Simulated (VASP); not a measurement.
**AlSi27C28 (a cell with a defect): relaxation of the atoms with PBE**

The system is AlSi27C28 (a cell with a defect).

```
Al Si C
1.0
     1.54659    8.03635    0.00000
    -7.73298   -2.67878    0.00000
     0.00000    0.00000   10.12658
Al Si C
1 27 28
Direct
  0.33471 0.66191 0.93390
  0.19048 0.23810 0.93785
  0.61905 0.52381 0.93785
  0.04762 0.80952 0.93785
  0.47619 0.09524 0.93785
  0.90476 0.38095 0.93785
  0.76190 0.95238 0.93785
  0.52381 0.90476 0.43785
  0.38095 0.47619 0.43785
  0.80952 0.76191 0.43785
  0.23810 0.04762 0.43785
  0.66667 0.33333 0.43785
  0.09524 0.61905 0.43785
  0.95238 0.19048 0.43785
  0.28571 0.85714 0.68790
  0.14286 0.42857 0.68790
  0.57143 0.71429 0.68790
  0.00000 0.00000 0.68790
  0.42857 0.28571 0.68790
  0.85714 0.57143 0.68790
  0.71429 0.14286 0.68790
  0.28571 0.85714 0.18790
  0.14286 0.42857 0.18790
  0.57143 0.71429 0.18790
  0.00000 0.00000 0.18790
  0.42857 0.28571 0.18790
  0.85714 0.57143 0.18790
  0.71429 0.14286 0.18790
  0.33741 0.67216 0.76002
  0.19048 0.23810 0.74981
  0.61905 0.52381 0.74981
  0.04762 0.80952 0.74981
  0.47619 0.09524 0.74981
  0.90476 0.38095 0.74981
  0.76190 0.95238 0.74981
  0.52381 0.90476 0.24981
  0.38095 0.47619 0.24981
  0.80952 0.76191 0.24981
  0.23810 0.04762 0.24981
  0.66667 0.33333 0.24981
  0.09524 0.61905 0.24981
  0.95238 0.19048 0.24981
  0.28571 0.85714 0.50045
  0.14286 0.42857 0.50045
  0.57143 0.71429 0.50045
  0.00000 0.00000 0.50045
  0.42857 0.28571 0.50045
  0.85714 0.57143 0.50045
  0.71429 0.14286 0.50045
  0.29217 0.85292 0.99775
  0.14645 0.42852 0.00735
  0.56488 0.71695 0.00396
  0.00000 0.00000 0.00045
  0.42857 0.28571 0.00045
  0.85714 0.57143 0.00045
  0.71429 0.14286 0.00045
```

```json
{
  "Program": "VASP 6.6.1",
  "Task": "relaxation of the atoms",
  "Functional": "PBE",
  "Potentials or basis": "VASP PAW PBE potentials, release 64 (Al, Si, C)",
  "Cutoff": "450 eV",
  "k mesh": "2 × 2 × 2",
  "Occupations": "gaussian, width 0.01 eV",
  "Spin": "no spin polarisation",
  "Monkhorst-Pack mesh": "no"
}
```

* Energy gained by relaxing: 25.4 meV/atom
* Ionic steps: 14
* Largest force after relaxing: 0.015 eV/Å
* Band gap on the k mesh: 2.12 eV, indirect (least direct gap 2.40 eV)

Forces in eV/Å, atoms in the order of the input:
```
Al   0.001 -0.004  0.008
Si   0.006 -0.001  0.006
Si  -0.003  0.000  0.005
Si   0.000 -0.007  0.003
Si  -0.006  0.003  0.001
Si  -0.010 -0.004  0.000
Si  -0.013  0.002  0.006
Si   0.001  0.001  0.000
Si   0.000  0.000  0.001
Si   0.004  0.008 -0.006
Si   0.000  0.000 -0.007
Si   0.002  0.000 -0.011
Si   0.001 -0.001 -0.003
Si  -0.001  0.003 -0.001
Si  -0.003 -0.004  0.008
Si   0.003 -0.003  0.000
Si   0.003  0.005  0.001
Si  -0.001  0.003 -0.005
Si  -0.006 -0.005  0.003
Si   0.003  0.005  0.004
Si   0.004  0.004  0.001
Si   0.000  0.000  0.003
Si  -0.002 -0.001  0.003
Si   0.001  0.002  0.005
Si  -0.001  0.002 -0.006
Si   0.005 -0.001 -0.003
Si  -0.005 -0.002 -0.007
Si  -0.003  0.006 -0.003
C    0.005 -0.001 -0.003
C    0.005  0.002 -0.003
C    0.003 -0.001 -0.006
C    0.000 -0.002 -0.002
C    0.002  0.000 -0.007
C    0.007 -0.002 -0.008
C    0.004 -0.005 -0.005
C   -0.003  0.004  0.006
C    0.001  0.003  0.006
C   -0.005  0.006 -0.002
C    0.001 -0.004  0.002
C    0.001 -0.001  0.009
C   -0.003 -0.002  0.004
C    0.004  0.001  0.002
C   -0.005 -0.001  0.001
C    0.002  0.001 -0.007
C    0.000  0.005 -0.008
C    0.001  0.002  0.010
C    0.007 -0.003  0.006
C   -0.004  0.003  0.007
C    0.009  0.003  0.007
C   -0.003  0.000 -0.004
C   -0.005 -0.007 -0.009
C    0.000 -0.002 -0.011
C   -0.001 -0.002  0.005
C    0.001 -0.003  0.000
C   -0.007 -0.001  0.004
C   -0.001 -0.003 -0.002
```

The path:
| step | energy change (eV) | largest force (eV/Å) | pressure (GPa) |
| --- | --- | --- | --- |
| 1 | 0.0000 | 6.5408 | 4.73 |
| 2 | -0.4978 | 3.1897 | 4.85 |
| 3 | -1.2557 | 0.9237 | 4.40 |
| 4 | -1.3844 | 0.3756 | 4.38 |
| 5 | -1.3889 | 0.3445 | 4.37 |
| 6 | -1.4110 | 0.1915 | 4.36 |
| 7 | -1.4111 | 0.1800 | 4.36 |
| 8 | -1.4195 | 0.0810 | 4.37 |
| 9 | -1.4199 | 0.0727 | 4.37 |
| 10 | -1.4221 | 0.0429 | 4.37 |
| 11 | -1.4221 | 0.0373 | 4.37 |
| 12 | -1.4228 | 0.0371 | 4.37 |
| 13 | -1.4228 | 0.0387 | 4.37 |
| 14 | -1.4230 | 0.0147 | 4.37 |

Final structure:
```cif
data_structure
_symmetry_space_group_name_H-M 'P 1'
_symmetry_Int_Tables_number 1
_cell_length_a 8.1838
_cell_length_b 8.1838
_cell_length_c 10.1266
_cell_angle_alpha 90.000
_cell_angle_beta 90.000
_cell_angle_gamma 120.000
_cell_volume 587.36
loop_
_atom_site_label
_atom_site_type_symbol
_atom_site_fract_x
_atom_site_fract_y
_atom_site_fract_z
_atom_site_occupancy
Al1 Al 0.33357 0.66659 0.93787 1
Si1 Si 0.19000 0.23826 0.93937 1
Si2 Si 0.62189 0.52658 0.93920 1
Si3 Si 0.04877 0.81015 0.93939 1
Si4 Si 0.47348 0.09489 0.93924 1
Si5 Si 0.90520 0.37815 0.93923 1
Si6 Si 0.76183 0.95126 0.93938 1
Si7 Si 0.52360 0.90454 0.43739 1
Si8 Si 0.38112 0.47656 0.43739 1
Si9 Si 0.81073 0.76199 0.43802 1
Si10 Si 0.23820 0.04868 0.43799 1
Si11 Si 0.66678 0.33339 0.43834 1
Si12 Si 0.09561 0.61899 0.43740 1
Si13 Si 0.95147 0.18944 0.43798 1
Si14 Si 0.28610 0.85594 0.68736 1
Si15 Si 0.14431 0.43010 0.68743 1
Si16 Si 0.57014 0.71418 0.68741 1
Si17 Si 0.00020 0.00006 0.68920 1
Si18 Si 0.42889 0.28612 0.68911 1
Si19 Si 0.85758 0.57142 0.68912 1
Si20 Si 0.71411 0.14269 0.68913 1
Si21 Si 0.28534 0.85853 0.18692 1
Si22 Si 0.14152 0.42651 0.18691 1
Si23 Si 0.57351 0.71472 0.18692 1
Si24 Si 0.00010 0.99992 0.18756 1
Si25 Si 0.42881 0.28663 0.18748 1
Si26 Si 0.85816 0.57127 0.18748 1
Si27 Si 0.71344 0.14192 0.18749 1
C1 C 0.33352 0.66676 0.74115 1
C2 C 0.19071 0.23844 0.75031 1
C3 C 0.61965 0.52451 0.75022 1
C4 C 0.04808 0.80956 0.75030 1
C5 C 0.47577 0.09508 0.75023 1
C6 C 0.90518 0.38065 0.75024 1
C7 C 0.76185 0.95223 0.75032 1
C8 C 0.52346 0.90436 0.24977 1
C9 C 0.38117 0.47658 0.24978 1
C10 C 0.81134 0.76173 0.25108 1
C11 C 0.23832 0.04939 0.25103 1
C12 C 0.66680 0.33329 0.25017 1
C13 C 0.09571 0.61883 0.24978 1
C14 C 0.95069 0.18869 0.25104 1
C15 C 0.28543 0.85827 0.49936 1
C16 C 0.14184 0.42708 0.49943 1
C17 C 0.57306 0.71474 0.49942 1
C18 C 0.00015 0.00006 0.50152 1
C19 C 0.42901 0.28650 0.50115 1
C20 C 0.85767 0.57117 0.50116 1
C21 C 0.71370 0.14253 0.50114 1
C22 C 0.28329 0.86558 0.00342 1
C23 C 0.13453 0.41730 0.00343 1
C24 C 0.58279 0.71677 0.00345 1
C25 C 0.00019 0.99991 0.00025 1
C26 C 0.43043 0.28893 0.00037 1
C27 C 0.85899 0.56963 0.00035 1
C28 C 0.71117 0.14106 0.00039 1
```

Levels at points of the mesh, in eV from the valence-band top:
| k point | band 110 | band 111 | band 112 | band 113 | band 114 | band 115 |
| --- | --- | --- | --- | --- | --- | --- |
| (0.00, 0.00, 0.00) | -0.07 | 0.00 | 0.00 | 3.42 | 3.42 | 3.48 |
| (0.50, 0.00, 0.00) | -0.51 | -0.43 | -0.28 | 2.12 | 2.32 | 3.34 |
| (0.00, 0.50, 0.00) | -0.51 | -0.43 | -0.28 | 2.12 | 2.32 | 3.33 |
| (0.50, 0.50, 0.00) | -0.51 | -0.43 | -0.28 | 2.12 | 2.32 | 3.34 |
| (0.00, 0.00, 0.50) | -0.34 | -0.10 | -0.10 | 3.82 | 3.82 | 3.82 |
| (0.50, 0.00, 0.50) | -0.72 | -0.62 | -0.48 | 2.47 | 2.68 | 3.37 |
| (0.00, 0.50, 0.50) | -0.72 | -0.62 | -0.48 | 2.47 | 2.68 | 3.37 |
| (0.50, 0.50, 0.50) | -0.72 | -0.62 | -0.48 | 2.47 | 2.68 | 3.37 |

Core levels (eV, on the scale of the bands):
```csv
atom,levels
1 Al,"1s -1495.2, 2s -92.8, 2p -54.3"
2 Si,"1s -1771.3, 2s -125.2, 2p -81.2"
3 Si,"1s -1771.3, 2s -125.2, 2p -81.2"
4 Si,"1s -1771.3, 2s -125.2, 2p -81.2"
5 Si,"1s -1771.3, 2s -125.2, 2p -81.2"
6 Si,"1s -1771.3, 2s -125.2, 2p -81.2"
```

Wall time 8.1 min on 8 MPI ranks on Intel(R) Xeon(R) Platinum 8488C (Sapphire Rapids), on a shared host, peak memory 0.36 GiB a rank.

Caveat: the k mesh is coarse (spacing up to 0.44 Å⁻¹), so the values aren't converged; the cell is charged against a uniform background, so pressure and absolute levels hang on convention; the cutoff is under 1.25 times the usual one of these potentials, so pressure, stress and relaxed cells hold a basis-set (Pulay) error. A hybrid or GW would open this gap; PBE tends to underestimate it.
